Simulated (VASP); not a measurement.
# Dynamics of ZnCu at finite temperature

Aim: follow ZnCu in time and read averages from the run. The start is a cell from a database of measured crystal structures.

Program: VASP 6.6.1. Level of theory: PBE with D3(BJ); plane waves and PAW (Zn, Cu). Results are calculated unless marked as measured.

Report form: the programs' logs are mostly left out.

### Step 1. The structure

The structure is cubic, space group Pm-3m (No. 221). Conventional cell: a = 2.945 Å, b = 2.945 Å, c = 2.945 Å, α = 90.00°, β = 90.00°, γ = 90.00°. Zn has 8 Cu at 2.55 Å nearest. Nearest to Cu lie 8 Zn at 2.55 Å. Farther neighbours are not listed.

Structure file:

```
Zn Cu
1.0
     2.94500    0.00000    0.00000
     0.00000    2.94500    0.00000
     0.00000    0.00000    2.94500
Zn Cu
1 1
Direct
  0.50000 0.50000 0.50000
  0.00000 0.00000 0.00000
```

### Step 2. Relax the host

The later steps need the crystal at this functional's own lattice; a raised cutoff keeps the stress reliable while the cell changes.

Contents of INCAR:

```
SYSTEM = ZnCu
PREC = Accurate
ENCUT = 390
EDIFF = 1E-06
NELM = 120
ISMEAR = 1
SIGMA = 0.15
LREAL = .FALSE.
ALGO = Normal
GGA = PE
IVDW = 12
NBANDS = 17
LASPH = .TRUE.
LORBIT = 11
LWAVE = .FALSE.
LCHARG = .FALSE.
KPAR = 4
IBRION = 2
NSW = 40
ISIF = 3
EDIFFG = -0.02
POTIM = 0.4
```

Contents of POSCAR:

```
ZnCu
1.0
    2.9450000000      0.0000000000      0.0000000000
    0.0000000000      2.9450000000      0.0000000000
    0.0000000000      0.0000000000      2.9450000000
Zn Cu
1 1
Direct
    0.5000000000      0.5000000000      0.5000000000
    0.0000000000      0.0000000000      0.0000000000
```

Contents of KPOINTS:

```
Automatic mesh
0
Gamma
11 11 11
0 0 0
```

PAW data sets: Zn and Cu (PBE family, release 64).

The run is started by

```sh
$ mpirun -np 4 vasp_std
```

Elapsed: 12 s, on 4 MPI ranks of AMD EPYC 7R43, shared host; peak memory 0.46 GiB.

This run has no spin polarisation. Its electron count is odd, so without a moment it is a metal by construction. Dispersion corrections of this kind ignore metallic screening and tend to overbind metals. The run keeps the 48 symmetry operations of its start, so it cannot find a distortion of lower symmetry.

The steps of the relaxation:

| step | energy less that of the first step (eV) | largest force (eV/Å) | pressure (GPa) | volume (Å³) |
| --- | --- | --- | --- | --- |
| 1 | 0.0000 | 0.0000 | -4.64 | 25.54 |
| 2 | -0.0140 | 0.0000 | 0.81 | 24.46 |
| 3 | -0.0143 | 0.0000 | 0.11 | 24.60 |

| conventional cell, symmetrised | before | after | change |
| --- | --- | --- | --- |
| a (Å) | 2.945 | 2.908 | -1.2 % |
| b (Å) | 2.945 | 2.908 | -1.2 % |
| c (Å) | 2.945 | 2.908 | -1.2 % |
| volume (Å³/atom) | 12.77 | 12.30 | -3.7 % |

Final coordinates:

```
Zn Cu
1.0
     2.90836    0.00000    0.00000
     0.00000    2.90836    0.00000
     0.00000    0.00000    2.90836
Zn Cu
1 1
Direct
  0.50000 0.50000 0.50000
  0.00000 0.00000 0.00000
```

This step gave:

```
electronic cycles                               : 26
electrons                                       : 23
free energy (TOTEN)                             : -6.042 eV
energy at zero smearing                         : -6.042 eV
Fermi energy                                    : 5.828 eV
labelled metallic, from the levels on this mesh : yes
```

The run ended after 3 ionic steps, 0.014 eV below its first step, once forces and stress met EDIFFG = -0.02.

### Step 3. Molecular dynamics

System of this step: ZnCu. The structure is cubic, space group Pm-3m (No. 221). The conventional cell has a = 2.908 Å, b = 2.908 Å, c = 2.908 Å, α = 90.00°, β = 90.00°, γ = 90.00°. Zn has 8 Cu at 2.52 Å nearest. Nearest to Cu lie 8 Zn at 2.52 Å. Farther neighbours are not listed.

Few k-points, a looser threshold and, at fixed cell, a modest cutoff make many steps affordable, at some cost in the accuracy of forces and more in that of pressure. The electronic smearing is set to the highest ionic temperature of the stage, and to no less than 300 K.

Contents of INCAR:

```
SYSTEM = ZnCu
PREC = Normal
ENCUT = 260
EDIFF = 1E-04
NELM = 120
ISMEAR = -1
SIGMA = 0.2758
LREAL = Auto
ALGO = VeryFast
GGA = PE
IVDW = 12
NBANDS = 216
LASPH = .TRUE.
LWAVE = .FALSE.
LCHARG = .FALSE.
KPAR = 4
IBRION = 0
NSW = 150
POTIM = 2
TEBEG = 3200
TEEND = 3200
ISYM = 0
ISIF = 2
NELMIN = 4
MAXMIX = 40
NBLOCK = 1
RANDOM_SEED = 620321 0 0
NWRITE = 1
MDALGO = 1
ANDERSEN_PROB = 0
```

Contents of POSCAR:

```
ZnCu
1.0
    0.0000000000      5.8167208510      5.8167208510
    5.8167208510      0.0000000000      5.8167208510
    5.8167208510      5.8167208510      0.0000000000
Zn Cu
16 16
Direct
    0.1250000000      0.1250000000      0.1250000000
    0.6250000000      0.1250000000      0.1250000000
    0.1250000000      0.6250000000      0.1250000000
    0.1250000000      0.1250000000      0.6250000000
    0.3750000000      0.3750000000      0.3750000000
    0.6250000000      0.6250000000      0.1250000000
    0.6250000000      0.1250000000      0.6250000000
    0.8750000000      0.3750000000      0.3750000000
    0.1250000000      0.6250000000      0.6250000000
    0.3750000000      0.8750000000      0.3750000000
    0.3750000000      0.3750000000      0.8750000000
    0.6250000000      0.6250000000      0.6250000000
    0.8750000000      0.8750000000      0.3750000000
    0.8750000000      0.3750000000      0.8750000000
    0.3750000000      0.8750000000      0.8750000000
    0.8750000000      0.8750000000      0.8750000000
    0.0000000000      0.0000000000      0.0000000000
    0.5000000000      0.0000000000      0.0000000000
    0.0000000000      0.5000000000      0.0000000000
    0.0000000000      0.0000000000      0.5000000000
    0.2500000000      0.2500000000      0.2500000000
    0.5000000000      0.5000000000      0.0000000000
    0.5000000000      0.0000000000      0.5000000000
    0.7500000000      0.2500000000      0.2500000000
    0.0000000000      0.5000000000      0.5000000000
    0.2500000000      0.7500000000      0.2500000000
    0.2500000000      0.2500000000      0.7500000000
    0.5000000000      0.5000000000      0.5000000000
    0.7500000000      0.7500000000      0.2500000000
    0.7500000000      0.2500000000      0.7500000000
    0.2500000000      0.7500000000      0.7500000000
    0.7500000000      0.7500000000      0.7500000000
```

Contents of KPOINTS:

```
Automatic mesh
0
Gamma
2 2 2
0 0 0
```

The run is started by

```sh
$ mpirun -np 4 vasp_std
```

It took 62 min on 4 MPI ranks; peak memory 2.3 GiB.

Rows from the run:

| time (fs) | T (K) | potential (meV/atom) | conserved (meV/atom) |
| --- | --- | --- | --- |
| 2.0 | 3200 | 0.0 | 0.00 |
| 22.0 | 1988 | 153.1 | 1.31 |
| 42.0 | 1005 | 276.8 | 1.99 |
| 62.0 | 1580 | 205.0 | 2.11 |
| 82.0 | 1457 | 221.2 | 2.90 |
| 102.0 | 1481 | 218.6 | 3.40 |
| 122.0 | 1486 | 218.6 | 3.97 |
| 142.0 | 1560 | 209.9 | 4.58 |
| 160.0 | 1452 | 224.0 | 5.19 |
| 180.0 | 1779 | 183.5 | 5.58 |
| 200.0 | 1632 | 202.7 | 6.44 |
| 220.0 | 1859 | 175.0 | 7.00 |
| 240.0 | 1997 | 158.4 | 7.78 |
| 260.0 | 1748 | 190.6 | 8.75 |
| 280.0 | 1752 | 190.8 | 9.45 |
| 300.0 | 1512 | 221.5 | 10.16 |

Mean square displacement at the end: Zn 0.11 Å², Cu 0.11 Å².

Positions (Å) and forces (eV/Å) at 300.0 fs:

```xyz
32
Lattice="0.000 5.817 5.817 5.817 0.000 5.817 5.817 5.817 0.000" Properties=species:S:1:pos:R:3:forces:R:3 pbc="T T T"
Zn    1.352    1.738    1.391    0.365   -0.432    0.775
Zn    1.648    4.642    4.328   -1.593   -1.035   -0.673
Zn    4.349    1.652    4.204   -0.564   -2.475    0.313
Zn    4.284    4.253    0.936    2.889   -2.079    4.417
Zn    4.259    4.302    4.659    0.158   -0.080   -1.192
Zn    4.339    4.458    7.188    0.312   -1.013    0.014
Zn    4.316    7.278    4.418    0.442   -0.358   -0.140
Zn    4.253    6.914    7.380    0.428    2.670   -1.683
Zn    7.165    3.991    4.083    0.021    1.845    1.487
Zn    7.334    4.526    7.257   -1.967   -1.141    0.581
Zn    7.392    7.235    4.170   -1.080    0.937    0.933
Zn    7.443    7.362    7.537   -0.016   -0.382   -0.127
Zn    7.534    7.364   10.063   -1.238   -1.512   -0.030
Zn    6.956   10.149    7.310    1.303   -0.463   -0.285
Zn   10.314    7.094    7.489   -0.439    2.791   -0.503
Zn   10.345   10.515   10.461   -0.325   -0.457   -2.916
Cu    5.856    5.970    0.229    0.995    0.570   -1.376
Cu    5.618    3.351    8.837    1.297   -1.324   -0.018
Cu    8.512    5.878    2.796   -0.157   -1.661    0.130
Cu    8.737    8.722   11.498   -0.747   -0.330    0.252
Cu    2.840    3.034    2.794    0.299   -0.374    0.094
Cu    8.791    8.487    5.721   -1.154    0.327    1.573
Cu    3.402    5.460    2.751   -2.126    0.201    0.897
Cu    2.859    5.635    5.899   -1.012    1.839    0.833
Cu    5.464    3.054    2.890    0.022   -0.337   -1.661
Cu    5.680    2.813    5.737    0.703    0.128    0.750
Cu    5.644    5.689    3.153    1.722   -0.129   -0.744
Cu    5.969    5.745    5.487    0.500    0.289    1.636
Cu    5.670    5.803    8.714    1.679    0.334    0.681
Cu    5.886    8.339    5.978    0.128    0.230   -0.473
Cu    8.741    5.697    6.055   -1.506    3.692   -2.420
Cu    8.994    8.975    8.912    0.680   -0.298   -1.111
```

This step gave:

```
electronic cycles                          : 632
electrons                                  : 368
mean temperature over the second half      : 1732 K
mean potential energy over the second half : -2.816 eV/atom
drift of conserved energy                  : 36.87 meV/atom/ps
```

Second half of the stage. Table of pair distribution g(r) by r; read off at these points:

| r (Å) | Zn-Zn | Zn-Cu | Cu-Cu |
| --- | --- | --- | --- |
| 0.04 | 0 | 0 | 0 |
| 0.30 | 0 | 0 | 0 |
| 0.64 | 0 | 0 | 0 |
| 0.90 | 0 | 0 | 0 |
| 1.16 | 0 | 0 | 0 |
| 1.41 | 0 | 0 | 0 |
| 1.76 | 0 | 0 | 0 |
| 2.01 | 0 | 0.019 | 0 |
| 2.27 | 0.116 | 2.98 | 0.379 |
| 2.61 | 1.13 | 3.43 | 1.26 |
| 2.87 | 2.50 | 0.916 | 2.18 |
| 3.13 | 1.28 | 0.146 | 1.24 |
| 3.39 | 0.347 | 0 | 0.577 |
| 3.73 | 0.762 | 0 | 0.838 |
| 3.99 | 2 | 0.043 | 1.91 |
| 4.16 | 2.20 | 0.17 | 1.99 |
| 4.24 | 1.89 | 0.259 | 1.72 |
| 4.59 | 0.497 | 2.30 | 0.557 |
| 4.84 | 0.894 | 3.05 | 0.801 |
| 4.93 | 1.08 | 2.95 | 0.98 |
| 5.10 | 0.927 | 1.72 | 0.884 |
| 5.36 | 0.429 | 0.37 | 0.406 |
| 5.70 | 0.647 | 0.125 | 0.499 |
| 5.96 | 0.701 | 0.541 | 0.656 |

Beyond half the shortest lattice vector, 4.1 Å, g(r) counts periodic images.

From every step, with the plain mean of all displacements taken off; figures from the saved frames alone differ a little. Mean square displacement against time:

| time (fs) | Zn (Å²) | Cu (Å²) |
| --- | --- | --- |
| 10 | 0.01 | 0.0132 |
| 20 | 0.0354 | 0.0474 |
| 30 | 0.0642 | 0.0881 |
| 40 | 0.0856 | 0.121 |
| 50 | 0.100 | 0.141 |
| 60 | 0.115 | 0.152 |
| 70 | 0.132 | 0.159 |
| 80 | 0.149 | 0.163 |
| 90 | 0.162 | 0.164 |
| 100 | 0.168 | 0.166 |
| 110 | 0.166 | 0.170 |
| 120 | 0.159 | 0.173 |
| 130 | 0.149 | 0.174 |
| 140 | 0.140 | 0.171 |
| 150 | 0.133 | 0.163 |
| 160 | 0.126 | 0.148 |
| 170 | 0.119 | 0.127 |
| 180 | 0.113 | 0.106 |
| 190 | 0.107 | 0.088 |
| 200 | 0.101 | 0.0754 |
| 210 | 0.09 | 0.067 |
| 220 | 0.0751 | 0.0636 |
| 230 | 0.0615 | 0.0668 |
| 240 | 0.0543 | 0.0759 |
| 250 | 0.0551 | 0.0861 |
| 260 | 0.0622 | 0.0929 |
| 270 | 0.0743 | 0.0966 |
| 280 | 0.0894 | 0.101 |
| 290 | 0.103 | 0.107 |

### Step 4. What came out

- stage 1 (nve, from 3200 K): mean temperature over the second half 1732 K

**Reading.** Over the second half of the last stage the temperature averages 1732 K (no thermostat; its first frame stands at 3200 K). The stage lasts 298 fs, and over its second half the mean square displacements average 0.090 Å² for Zn and 0.096 Å² for Cu. In the last stage all atoms vibrate about fixed places. The run is short and the cell small, so averages carry sampling noise and a crystal can overheat past its melting point. Pair distances beyond half the cell's width count periodic images.

[Lines on the potential files, build, host, timing and source positions are cut from VASP's logs without a mark.]

[Logs are printed without paths, hosts, clocks, repeated set-up lines and the standing remarks that a program may print on its own settings, such as how far it seeks lower states.]

[Hosts, paths, dates, database ids (printed as entryN), source tags and the programs' standing remarks are cut or masked in the printed files.]

[Runs that stopped without an error message from VASP are left out.]
